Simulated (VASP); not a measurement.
# YbPb (P4/mmm) in VASP: single point with PBE

Aim: the single point of YbPb with PBE.

Everything below comes from runs of VASP 6.6.1. Logs are shortened: lines on timing, memory, paths and dates and some standing lists are left out, and cuts for length are marked.

**1. The cell of the first run**

It takes space group P4/mmm (No. 123, tetragonal). The conventional cell has a = 3.560 Å, b = 3.560 Å, c = 4.532 Å, α = 90.00°, β = 90.00°, γ = 90.00°. Yb (site symmetry 4/mmm) is surrounded by 8 Pb at 3.39 Å and 4 Yb at 3.56 Å. Pb (site symmetry 4/mmm) is surrounded by 8 Yb at 3.39 Å and 4 Pb at 3.56 Å.

**2. Single point, PBE (z stretched by +2 % at fixed volume)**

Contents of INCAR:

```
SYSTEM = YbPb
PREC = Accurate
ENCUT = 520
EDIFF = 1E-6
ISMEAR = -1
SIGMA = 0.05
LREAL = .False.
LASPH = .True.
NELM = 100
ALGO = Normal
ISIF = 2
LWAVE = .False.
LCHARG = .False.
GGA = PE
NBANDS = 26
```

Contents of KPOINTS:

```
regular mesh
0
Gamma
  9 9 8
  0 0 0
```

Contents of POSCAR:

```
YbPb
1.0
    3.5602121137      0.0000000000      0.0000000000
    0.0000000000      3.5602121137      0.0000000000
    0.0000000000      0.0000000000      4.5318600000
Yb Pb
1 1
Direct
    0.5000000000      0.5000000000      0.5000000000
    0.0000000000      0.0000000000      0.0000000000
```

Potentials or basis: VASP PAW PBE potentials, release 64 (Yb, Pb_d).

On the command line:

```
> cat potpaw_PBE.64/Yb/POTCAR potpaw_PBE.64/Pb_d/POTCAR > POTCAR
> mpirun -np 1 vasp_std > vasp.out
```

OUTCAR:

```text
SYSTEM = YbPb
   PREC = Accurate
   ENCUT = 520
   EDIFF = 1E-6
   ISMEAR = -1
   LREAL = .False.
   LASPH = .True.
   NELM = 100
   ISIF = 2
   GGA = PE

 ion  position               nearest neighbor table
   1  0.500  0.500  0.500-   2 3.39   2 3.39   2 3.39   2 3.39   2 3.39   2 3.39   2 3.39   2 3.39

   2  0.000  0.000  0.000-   1 3.39   1 3.39   1 3.39   1 3.39   1 3.39   1 3.39   1 3.39   1 3.39

  LATTYP: Found a simple tetragonal cell.
 ALAT       =     3.5602121137
 C/A-ratio  =     1.2729185384

  Lattice vectors:

 A1 = (   3.5602121137,   0.0000000000,   0.0000000000)
 A2 = (   0.0000000000,   3.5602121137,   0.0000000000)
 A3 = (   0.0000000000,   0.0000000000,   4.5318600000)

Analysis of symmetry for initial positions (statically):
=====================================================================
 Subroutine PRICEL returns:
 Original cell was already a primitive cell.

 Routine SETGRP: Setting up the symmetry group for a
 simple tetragonal supercell.

 Subroutine GETGRP returns: Found 16 space group operations
 (whereof 16 operations were pure point group operations)
 out of a pool of 16 trial point group operations.

The static configuration has the point symmetry D_4h.

Analysis of symmetry for dynamics (positions and initial velocities):
=====================================================================
 Subroutine PRICEL returns:
 Original cell was already a primitive cell.

 Routine SETGRP: Setting up the symmetry group for a
 simple tetragonal supercell.

 Subroutine GETGRP returns: Found 16 space group operations
 (whereof 16 operations were pure point group operations)
 out of a pool of 16 trial point group operations.

The dynamic configuration has the point symmetry D_4h.

 Subroutine INISYM returns: Found 16 space group operations
 (whereof 16 operations are pure point group operations),
 and found     1 'primitive' translations

----------------------------------------------------------------------------------------

                                     Primitive cell

  volume of cell :      57.4418

  direct lattice vectors                    reciprocal lattice vectors
     3.560212114  0.000000000  0.000000000     0.280882141  0.000000000  0.000000000
     0.000000000  3.560212114  0.000000000     0.000000000  0.280882141  0.000000000
     0.000000000  0.000000000  4.531860000     0.000000000  0.000000000  0.220659950

  length of vectors
     3.560212114  3.560212114  4.531860000     0.280882141  0.280882141  0.220659950

  position of ions in fractional coordinates (direct lattice)
     0.500000000  0.500000000  0.500000000
     0.000000000  0.000000000  0.000000000

  ion indices of the primitive-cell ions
   primitive index   ion index
                 1           1
                 2           2

----------------------------------------------------------------------------------------

 KPOINTS: regular mesh

Automatic generation of k-mesh.
 Grid dimensions read from file:
 generate k-points for:    9    9    8

 Generating k-lattice:

  Cartesian coordinates                     Fractional coordinates (reciprocal lattice)
     0.031209127  0.000000000  0.000000000     0.111111111  0.000000000  0.000000000
     0.000000000  0.031209127  0.000000000     0.000000000  0.111111111  0.000000000
     0.000000000  0.000000000  0.027582494     0.000000000  0.000000000  0.125000000

  Length of vectors
     0.031209127  0.031209127  0.027582494

  Shift w.r.t. Gamma in fractional coordinates (k-lattice)
     0.000000000  0.000000000  0.000000000

 Subroutine IBZKPT returns following result:
 ===========================================

 Found     75 irreducible k-points:

 Following reciprocal coordinates:
            Coordinates               Weight
  0.000000  0.000000  0.000000      1.000000
  0.111111  0.000000  0.000000      4.000000
  0.222222  0.000000  0.000000      4.000000
  0.333333  0.000000  0.000000      4.000000
  0.444444  0.000000  0.000000      4.000000
  0.111111  0.111111  0.000000      4.000000
[... 16 lines left out ...]
  0.333333  0.111111  0.125000     16.000000
  0.444444  0.111111  0.125000     16.000000
 [... further k-points ...]
   k-points           NKPTS =     75   k-points in BZ     NKDIM =     75   number of bands    NBANDS=     26
   number of dos      NEDOS =    301   number of ions     NIONS =      2
   total plane-waves  NPLWV =  28224
   dimension x,y,z NGX =    28 NGY =   28 NGZ =   36
   dimension x,y,z NGXF=    56 NGYF=   56 NGZF=   72
   ions per type =               1   1
   NGX,Y,Z   is equivalent  to a cutoff of  13.07, 13.07, 13.21 a.u.
   NGXF,Y,Z  is equivalent  to a cutoff of  26.15, 26.15, 26.41 a.u.
 SYSTEM =  YbPb
   PREC   = accura    normal or accurate (medium, high low for compatibility)
   ISTART =      0    job   : 0-new  1-cont  2-samecut
   ICHARG =      2    charge: 1-file 2-atom 10-const
   ISPIN  =      1    spin polarized calculation?
   LNONCOLLINEAR =      F non collinear calculations
   LSORBIT =      F    spin-orbit coupling
   LASPH  =      T    aspherical Exc in radial PAW
   ENCUT  =  520.0 eV  38.22 Ry    6.18 a.u.   6.62  6.62  8.43*2*pi/ulx,y,z
   NELM   =    100;   NELMIN=  2; NELMDL= -5     # of ELM steps
   EDIFF  = 0.1E-05   stopping-criterion for ELM
   LREAL  =      F    real-space projection
   EDIFFG = 0.1E-04   stopping-criterion for IOM
   NSW    =      0    number of steps for IOM
   IBRION =     -1    ionic relax: 0-MD 1-quasi-New 2-CG
   NFREE  =      0    steps in history (QN), initial steepest desc. (CG)
   ISIF   =      2    stress and relaxation
   ISYM   =      2    0-nonsym 1-usesym 2-fastsym
   POTIM  = 0.5000    time-step for ionic-motion
   TEBEG  =    0.0;   TEEND  =   0.0 temperature during run
   PSTRESS=    0.0 pullay stress
   NELECT =      38.0000    total number of electrons
   NUPDOWN=      -1.0000    fix difference up-down
   EMIN   =  10.00;   EMAX   =-10.00  energy-range for DOS
   EFERMI =   0.00;   METHOD = LEGACY
   ISMEAR =    -1;   SIGMA  =   0.05  broadening in eV -4-tet -1-fermi 0-gaus
   EFERMI_NEDOS =   21; number of points for ismear=-14 and -15
   IALGO  =     38    algorithm
   IMIX   =      4    mixing-type and parameters
     AMIX     =   0.40;   BMIX     =  1.00
     AMIX_MAG =   1.60;   BMIX_MAG =  1.00
  volume/ion in A,a.u.               =      28.72       193.82
  Fermi-wavevector in a.u.,A,eV,Ry     =   1.426461  2.695621 27.685018  2.034791
  Thomas-Fermi vector in A             =   2.546736
   LORBIT       =      0    0 simple, 1 ext, 2 COOP (PROOUT), +10 PAW based schemes
   GGA     = PE    functional components
   LHFCALC =     F    Hartree Fock is set to
   AEXX    =    0.0000 exact exchange contribution
   IVDW    =     0    specifies the selected vdW correction
   LEPSILON=     F    determine dielectric tensor
   LRPA    =     F    only Hartree local field effects (RPA)
 non-spin polarized calculation
  energy-cutoff  :      520.00
  volume of cell :       57.44
 maximum number of plane-waves:      1573
 NGX is ok and might be reduce to    28
   NGX = 13   NGY = 13   NGZ = 17

 number of electron      38.0000024 magnetization

 Free energy of the ion-electron system (eV)
  ---------------------------------------------------
  ext. energy  EPLUGINS =         0.00000000
  ---------------------------------------------------
  free energy    TOTEN  =        -8.08089985 eV

  energy without entropy =       -8.06060802  energy(sigma->0) =       -8.07075393

 E-fermi :   5.0529     XC(G=0): -10.4387

 val. band max:        5.0525069679   @ k =   0.1111   0.1111   0.0000
 cond. band min:       5.0593777657   @ k =   0.4444   0.2222   0.0000
 fundamental gap:      0.0068707979
 Fermi energy:         5.0529341021

 k-point     1 :       0.0000    0.0000    0.0000
  band No.  band energies     occupation
      1     -46.6497      2.00000
      2     -19.0022      2.00000
      3     -18.9044      2.00000
      4     -18.9044      2.00000
      5     -11.6708      2.00000
      6     -11.5138      2.00000
[... 18 lines left out ...]
     25       9.8307      0.00000
     26      11.0504      0.00000

 k-point     2 :       0.1111    0.0000    0.0000
  band No.  band energies     occupation
      1     -46.6485      2.00000
      2     -18.9991      2.00000
      3     -18.9382      2.00000
      4     -18.9017      2.00000
      5     -11.6524      2.00000
      6     -11.5037      2.00000
[... 18 lines left out ...]
     25      10.2839      0.00000
     26      11.0948      0.00000

 k-point     3 :       0.2222    0.0000    0.0000
  band No.  band energies     occupation
      1     -46.6456      2.00000
      2     -19.0224      2.00000
      3     -18.9913      2.00000
      4     -18.8949      2.00000
      5     -11.6147      2.00000
      6     -11.4713      2.00000
[... 18 lines left out ...]
     25      11.3454      0.00000
     26      11.3953      0.00000

 k-point     4 :       0.3333    0.0000    0.0000
  band No.  band energies     occupation
      1     -46.6423      2.00000
      2     -19.1163      2.00000
      3     -18.9823      2.00000
      4     -18.8871      2.00000
      5     -11.5870      2.00000
      6     -11.4932      2.00000
[... 18 lines left out ...]
     25      11.8991      0.00000
     26      12.0606      0.00000
[... 496 lines left out ...]
      1     -46.6444      2.00000
      2     -19.0185      2.00000
      3     -18.9917      2.00000
      4     -18.9273      2.00000
      5     -11.5892      2.00000
      6     -11.4812      2.00000
[... 18 lines left out ...]
     25      10.6088      0.00000
     26      13.0048      0.00000

 k-point    23 :       0.3333    0.1111    0.1250
  band No.  band energies     occupation
      1     -46.6412      2.00000
      2     -19.1111      2.00000
      3     -18.9819      2.00000
      4     -18.9188      2.00000
      5     -11.5589      2.00000
      6     -11.5063      2.00000
[... 18 lines left out ...]
     25      11.2296      0.00000
     26      12.5534      0.00000

 k-point    24 :       0.4444    0.1111    0.1250
  band No.  band energies     occupation
      1     -46.6390      2.00000
      2     -19.1705      2.00000
      3     -18.9754      2.00000
      4     -18.9131      2.00000
      5     -11.5467      2.00000
      6     -11.5228      2.00000
[... 18 lines left out ...]
     25      11.7069      0.00000
     26      12.5166      0.00000

 [... further k-points ...]

------------------------ aborting loop because EDIFF is reached ----------------------------------------

  FORCE on cell =-STRESS in cart. coord.  units (eV):
  Direction    XX          YY          ZZ          XY          YZ          ZX
  --------------------------------------------------------------------------------------
  -------------------------------------------------------------------------------------
  Total        0.2850774      0.2850774     -0.1051047      0.0000000     -0.0000000      0.0000000
  in kB        7.9514289      7.9514289     -2.9315994      0.0000000     -0.0000000      0.0000000
  external PRESSURE =       4.3237528 kB  Pullay stress =       0.0000000 kB

 VOLUME and BASIS-vectors are now :
 -----------------------------------------------------------------------------
  energy-cutoff  :      520.00
  volume of cell :       57.44
      direct lattice vectors                 reciprocal lattice vectors
     3.560212114  0.000000000  0.000000000     0.280882141  0.000000000  0.000000000
     0.000000000  3.560212114  0.000000000     0.000000000  0.280882141  0.000000000
     0.000000000  0.000000000  4.531860000     0.000000000  0.000000000  0.220659950

 POSITION                                       TOTAL-FORCE (eV/Angst)
 -----------------------------------------------------------------------------------
      1.78011      1.78011      2.26593         0.000000      0.000000      0.000000
      0.00000      0.00000      0.00000         0.000000      0.000000      0.000000
 -----------------------------------------------------------------------------------
    total drift:                                0.000000      0.000000      0.000000

  FREE ENERGIE OF THE ION-ELECTRON SYSTEM (eV)
  ---------------------------------------------------
  free  energy   TOTEN  =        -8.0808998476 eV

  energy  without entropy=       -8.0606080224  energy(sigma->0) =       -8.07075393
```

Wall time 3 min (1 thread of Intel Xeon Platinum 8559C (Emerald Rapids), shared host); peak memory 0.27 GiB.

What came out:

```yaml
Free_energy: -8.0809 eV
Pressure: 0.4 GPa
Band_gap_on_the_k_mesh: none (metal or under the smearing width)
```

Levels at points of the mesh, in eV from the Fermi level:
```csv
k point,band 17,band 18,band 19,band 20,band 21,band 22
"(0.00, 0.00, 0.00)",-0.36,-0.34,0.06,0.88,3.43,3.43
"(0.00, 0.00, 0.50)",-0.31,-0.31,0.98,1.94,1.94,3.26
```

Caveat: without U or exact exchange the f levels are misplaced, which can shift volumes.
